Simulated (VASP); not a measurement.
# VOs (P-6m2) in VASP: further runs

VOs is run at these levels: PBEsol; tasks: single point.

Everything below comes from runs of VASP 6.6.1. Logs are shortened: lines on timing, memory, paths and dates and some standing lists are left out, and cuts for length are marked.

## (1) The cell of the first run

It takes space group P-6m2 (No. 187, hexagonal). The conventional cell has a = 2.763 Å, b = 2.763 Å, c = 4.258 Å, α = 90.00°, β = 90.00°, γ = 120.00°. Within 3.5 Å of V (site symmetry -6m2) lie 6 Os at 2.66 Å and 6 V at 2.76 Å. Os (site symmetry -6m2) has 6 V at 2.66 Å and 6 Os at 2.76 Å within 3.5 Å.

## (2) Single point, PBEsol, collinear spin, ferromagnetic start

Input file INCAR:

```
ALGO = Normal ; EDIFF = 1E-6
ENCUT = 520 ; GGA = PS
ISIF = 2 ; ISMEAR = -1
ISPIN = 2 ; LASPH = T
LCHARG = F ; LMAXMIX = 4
LORBIT = 11 ; LREAL = F
LWAVE = F ; MAGMOM = 2 0
NBANDS = 22 ; NELM = 150
PREC = Accurate ; SIGMA = 0.1
```

Input file KPOINTS:

```
k-points
0
Gamma
  6 6 3
```

Input file POSCAR:

```
VOs
1.0
    2.7634120100      0.0000000000      0.0000000000
   -1.3817060000      2.3931850000      0.0000000000
    0.0000000000      0.0000000000      4.2580210000
V Os
1 1
Direct
    0.6666666667      0.3333333333      0.0000000000
    0.0000000000      0.0000000000      0.5000000000
```

Potentials or basis: VASP PAW PBE potentials, release 64 (V_sv, Os).

Launch:

```sh
> cat potpaw_PBE.64/V_sv/POTCAR potpaw_PBE.64/Os/POTCAR > POTCAR
> mpirun -np 1 vasp_std > vasp.out
```

OUTCAR:

```text
EDIFF = 1E-6
   ENCUT = 520
   GGA = PS
   ISIF = 2
   ISMEAR = -1
   ISPIN = 2
   LASPH = T
   LORBIT = 11
   LREAL = F
   NELM = 150
   PREC = Accurate

 ion  position               nearest neighbor table
   1  0.667  0.333  0.000-   2 2.66   2 2.66   2 2.66   2 2.66   2 2.66   2 2.66
   2  0.000  0.000  0.500-   1 2.66   1 2.66   1 2.66   1 2.66   1 2.66   1 2.66

  LATTYP: Found a hexagonal cell.
 ALAT       =     2.7634120100
 C/A-ratio  =     1.5408563705

  Lattice vectors:

 A1 = (   2.7634120100,   0.0000000000,   0.0000000000)
 A2 = (  -1.3817060000,   2.3931850000,   0.0000000000)
 A3 = (   0.0000000000,   0.0000000000,   4.2580210000)

Analysis of symmetry for initial positions (statically):
=====================================================================
 Subroutine PRICEL returns:
 Original cell was already a primitive cell.

 Routine SETGRP: Setting up the symmetry group for a
 hexagonal supercell.

 Subroutine GETGRP returns: Found 12 space group operations
 (whereof 12 operations were pure point group operations)
 out of a pool of 24 trial point group operations.

The static configuration has the point symmetry D_3h.

Analysis of symmetry for dynamics (positions and initial velocities):
=====================================================================
 Subroutine PRICEL returns:
 Original cell was already a primitive cell.

 Routine SETGRP: Setting up the symmetry group for a
 hexagonal supercell.

 Subroutine GETGRP returns: Found 12 space group operations
 (whereof 12 operations were pure point group operations)
 out of a pool of 24 trial point group operations.

The dynamic configuration has the point symmetry D_3h.

Analysis of structural, dynamic, and magnetic symmetry:
=====================================================================
 Subroutine PRICEL returns:
 Original cell was already a primitive cell.

 Routine SETGRP: Setting up the symmetry group for a
 hexagonal supercell.

 Subroutine GETGRP returns: Found 12 space group operations
 (whereof 12 operations were pure point group operations)
 out of a pool of 24 trial point group operations.

The overall configuration has the point symmetry D_3h.

 Subroutine INISYM returns: Found 12 space group operations
 (whereof 12 operations are pure point group operations),
 and found     1 'primitive' translations

----------------------------------------------------------------------------------------

                                     Primitive cell

  volume of cell :      28.1598

  direct lattice vectors                    reciprocal lattice vectors
     2.763412010  0.000000000  0.000000000     0.361871482  0.208926597  0.000000000
    -1.381706000  2.393185000  0.000000000     0.000000000  0.417853196  0.000000000
     0.000000000  0.000000000  4.258021000     0.000000000  0.000000000  0.234850885

  length of vectors
     2.763412010  2.763412006  4.258021000     0.417853195  0.417853196  0.234850885

  position of ions in fractional coordinates (direct lattice)
     0.666666667  0.333333333  0.000000000
     0.000000000  0.000000000  0.500000000

  ion indices of the primitive-cell ions
   primitive index   ion index
                 1           1
                 2           2

----------------------------------------------------------------------------------------

 KPOINTS: k-points

Automatic generation of k-mesh.
 Grid dimensions read from file:
 generate k-points for:    6    6    3

 Generating k-lattice:

  Cartesian coordinates                     Fractional coordinates (reciprocal lattice)
     0.060311914  0.034821100  0.000000000     0.166666667 -0.000000000  0.000000000
     0.000000000  0.069642199  0.000000000     0.000000000  0.166666667  0.000000000
     0.000000000  0.000000000  0.078283628     0.000000000  0.000000000  0.333333333

  Length of vectors
     0.069642199  0.069642199  0.078283628

  Shift w.r.t. Gamma in fractional coordinates (k-lattice)
     0.000000000  0.000000000  0.000000000

 Subroutine IBZKPT returns following result:
 ===========================================

 Found     14 irreducible k-points:

 Following reciprocal coordinates:
            Coordinates               Weight
  0.000000  0.000000  0.000000      1.000000
  0.166667  0.000000  0.000000      6.000000
  0.333333  0.000000  0.000000      6.000000
  0.500000  0.000000  0.000000      3.000000
  0.166667  0.166667  0.000000      6.000000
  0.333333  0.166667  0.000000     12.000000
  0.333333  0.333333  0.000000      2.000000
  0.000000  0.000000  0.333333      2.000000
  0.166667  0.000000  0.333333     12.000000
  0.333333  0.000000  0.333333     12.000000
  0.500000  0.000000  0.333333      6.000000
  0.166667  0.166667  0.333333     12.000000
  0.333333  0.166667  0.333333     24.000000
  0.333333  0.333333  0.333333      4.000000
   k-points           NKPTS =     14   k-points in BZ     NKDIM =     14   number of bands    NBANDS=     22
   number of dos      NEDOS =    301   number of ions     NIONS =      2
   total plane-waves  NPLWV =  18432
   dimension x,y,z NGX =    24 NGY =   24 NGZ =   32
   dimension x,y,z NGXF=    48 NGYF=   48 NGZF=   64
   ions per type =               1   1
   NGX,Y,Z   is equivalent  to a cutoff of  14.44, 14.44, 12.49 a.u.
   NGXF,Y,Z  is equivalent  to a cutoff of  28.88, 28.88, 24.99 a.u.
 SYSTEM =  unknown system
   PREC   = accura    normal or accurate (medium, high low for compatibility)
   ISTART =      0    job   : 0-new  1-cont  2-samecut
   ICHARG =      2    charge: 1-file 2-atom 10-const
   ISPIN  =      2    spin polarized calculation?
   LNONCOLLINEAR =      F non collinear calculations
   LSORBIT =      F    spin-orbit coupling
   LASPH  =      T    aspherical Exc in radial PAW
   ENCUT  =  520.0 eV  38.22 Ry    6.18 a.u.   5.14  5.14  7.92*2*pi/ulx,y,z
   NELM   =    150;   NELMIN=  2; NELMDL= -5     # of ELM steps
   EDIFF  = 0.1E-05   stopping-criterion for ELM
   LREAL  =      F    real-space projection
   EDIFFG = 0.1E-04   stopping-criterion for IOM
   NSW    =      0    number of steps for IOM
   IBRION =     -1    ionic relax: 0-MD 1-quasi-New 2-CG
   NFREE  =      0    steps in history (QN), initial steepest desc. (CG)
   ISIF   =      2    stress and relaxation
   ISYM   =      2    0-nonsym 1-usesym 2-fastsym
   POTIM  = 0.5000    time-step for ionic-motion
   TEBEG  =    0.0;   TEEND  =   0.0 temperature during run
   PSTRESS=    0.0 pullay stress
   NELECT =      21.0000    total number of electrons
   NUPDOWN=      -1.0000    fix difference up-down
   EMIN   =  10.00;   EMAX   =-10.00  energy-range for DOS
   EFERMI =   0.00;   METHOD = LEGACY
   ISMEAR =    -1;   SIGMA  =   0.10  broadening in eV -4-tet -1-fermi 0-gaus
   EFERMI_NEDOS =   21; number of points for ismear=-14 and -15
   IALGO  =     38    algorithm
   IMIX   =      4    mixing-type and parameters
     AMIX     =   0.40;   BMIX     =  1.00
     AMIX_MAG =   1.60;   BMIX_MAG =  1.00
  volume/ion in A,a.u.               =      14.08        95.02
  Fermi-wavevector in a.u.,A,eV,Ry     =   1.484584  2.805456 29.987088  2.203989
  Thomas-Fermi vector in A             =   2.598102
   LORBIT       =     11    0 simple, 1 ext, 2 COOP (PROOUT), +10 PAW based schemes
   GGA     = PS    functional components
   LHFCALC =     F    Hartree Fock is set to
   AEXX    =    0.0000 exact exchange contribution
   IVDW    =     0    specifies the selected vdW correction
   LEPSILON=     F    determine dielectric tensor
   LRPA    =     F    only Hartree local field effects (RPA)
 spin polarized calculation
  energy-cutoff  :      520.00
  volume of cell :       28.16
 maximum number of plane-waves:       764
 NGX is ok and might be reduce to    24
   NGX = 11   NGY = 11   NGZ = 15

 number of electron      20.9999997 magnetization       0.0105609

 number of electron      20.9999997 magnetization      -0.0005077

 Free energy of the ion-electron system (eV)
  ---------------------------------------------------
  ext. energy  EPLUGINS =         0.00000000
  ---------------------------------------------------
  free energy    TOTEN  =       -21.92570515 eV

  energy without entropy =      -21.82963764  energy(sigma->0) =      -21.87767140

 E-fermi :   9.0872     XC(G=0): -13.4647

 val. band max:        9.0624005080   @ k =   0.3333   0.1667   0.0000
 cond. band min:       9.0881719494   @ k =   0.1667   0.0000   0.3333
 fundamental gap:      0.0257714414
 Fermi energy:         9.0872050184

 spin component 1

 k-point     1 :       0.0000    0.0000    0.0000
  band No.  band energies     occupation
      1     -54.7123      1.00000
      2     -28.6918      1.00000
      3     -28.3760      1.00000
      4     -28.3760      1.00000
      5       0.0529      1.00000
      6       3.6509      1.00000
[... 14 lines left out ...]
     21      30.6743      0.00000
     22      30.6743      0.00000
[... 301 lines left out ...]
 k-point    14 :       0.3333    0.3333    0.3333
  band No.  band energies     occupation
      1     -54.6174      1.00000
      2     -28.7297      1.00000
      3     -28.7291      1.00000
      4     -28.6168      1.00000
      5       5.1976      1.00000
      6       5.2034      1.00000
[... 14 lines left out ...]
     21      27.7947      0.00000
     22      28.7970      0.00000
 Fermi energy:         9.0872050184

 spin component 2

 k-point     1 :       0.0000    0.0000    0.0000
  band No.  band energies     occupation
      1     -54.7128      1.00000
      2     -28.6922      1.00000
      3     -28.3765      1.00000
      4     -28.3765      1.00000
      5       0.0528      1.00000
      6       3.6507      1.00000
[... 14 lines left out ...]
     21      30.6742      0.00000
     22      30.6742      0.00000
[... 302 lines left out ...]
  band No.  band energies     occupation
      1     -54.6179      1.00000
      2     -28.7302      1.00000
      3     -28.7296      1.00000
      4     -28.6172      1.00000
      5       5.1975      1.00000
      6       5.2033      1.00000
[... 14 lines left out ...]
     21      27.7945      0.00000
     22      28.7970      0.00000

------------------------ aborting loop because EDIFF is reached ----------------------------------------

  FORCE on cell =-STRESS in cart. coord.  units (eV):
  Direction    XX          YY          ZZ          XY          YZ          ZX
  --------------------------------------------------------------------------------------
  -------------------------------------------------------------------------------------
  Total       -2.1506589     -2.1506589     -1.2174274     -0.0000000      0.0000000     -0.0000000
  in kB     -122.3636469   -122.3636467    -69.2666109     -0.0000003      0.0000000     -0.0000000
  external PRESSURE =    -104.6646348 kB  Pullay stress =       0.0000000 kB

 VOLUME and BASIS-vectors are now :
 -----------------------------------------------------------------------------
  energy-cutoff  :      520.00
  volume of cell :       28.16
      direct lattice vectors                 reciprocal lattice vectors
     2.763412010  0.000000000  0.000000000     0.361871482  0.208926597  0.000000000
    -1.381706000  2.393185000  0.000000000     0.000000000  0.417853196  0.000000000
     0.000000000  0.000000000  4.258021000     0.000000000  0.000000000  0.234850885

 POSITION                                       TOTAL-FORCE (eV/Angst)
 -----------------------------------------------------------------------------------
      1.38171      0.79773      0.00000        -0.000000      0.000000      0.000000
      0.00000      0.00000      2.12901         0.000000     -0.000000      0.000000
 -----------------------------------------------------------------------------------
    total drift:                               -0.000000      0.000000      0.000000

  FREE ENERGIE OF THE ION-ELECTRON SYSTEM (eV)
  ---------------------------------------------------
  free  energy   TOTEN  =       -21.9257051549 eV

  energy  without entropy=      -21.8296376409  energy(sigma->0) =      -21.87767140

 total charge

# of ion       s       p       d       tot
------------------------------------------
    1        2.319   6.227   3.071  11.617
    2        0.687   0.667   6.036   7.390
--------------------------------------------------
tot          3.006   6.894   9.107  19.006

 magnetization (x)

# of ion       s       p       d       tot
------------------------------------------
    1       -0.000  -0.000  -0.000  -0.000
    2        0.000  -0.000   0.000   0.000
--------------------------------------------------
tot         -0.000  -0.000  -0.000  -0.000
```

Wall time 26 s (1 thread of Intel Xeon Platinum 8488C (Sapphire Rapids), shared host); peak memory 0.16 GiB.

Results:

- Free energy: -21.9257 eV
- Pressure: -10.5 GPa
- Net moment: 0.00 μB per cell
- Valence electrons inside the program's atomic spheres: V 11.62; Os 7.39

Stress tensor (GPa, compression positive):
```
-12.24   0.00   0.00
  0.00 -12.24   0.00
  0.00   0.00  -6.93
```

Caveat: the k points lie up to 0.49 Å⁻¹ apart; the PAW data sets were made with another functional, which shifts forces and pressure a little; spin-orbit coupling is left out, which moves the levels of the heavy elements.

(Continued in part 2 of 2.)
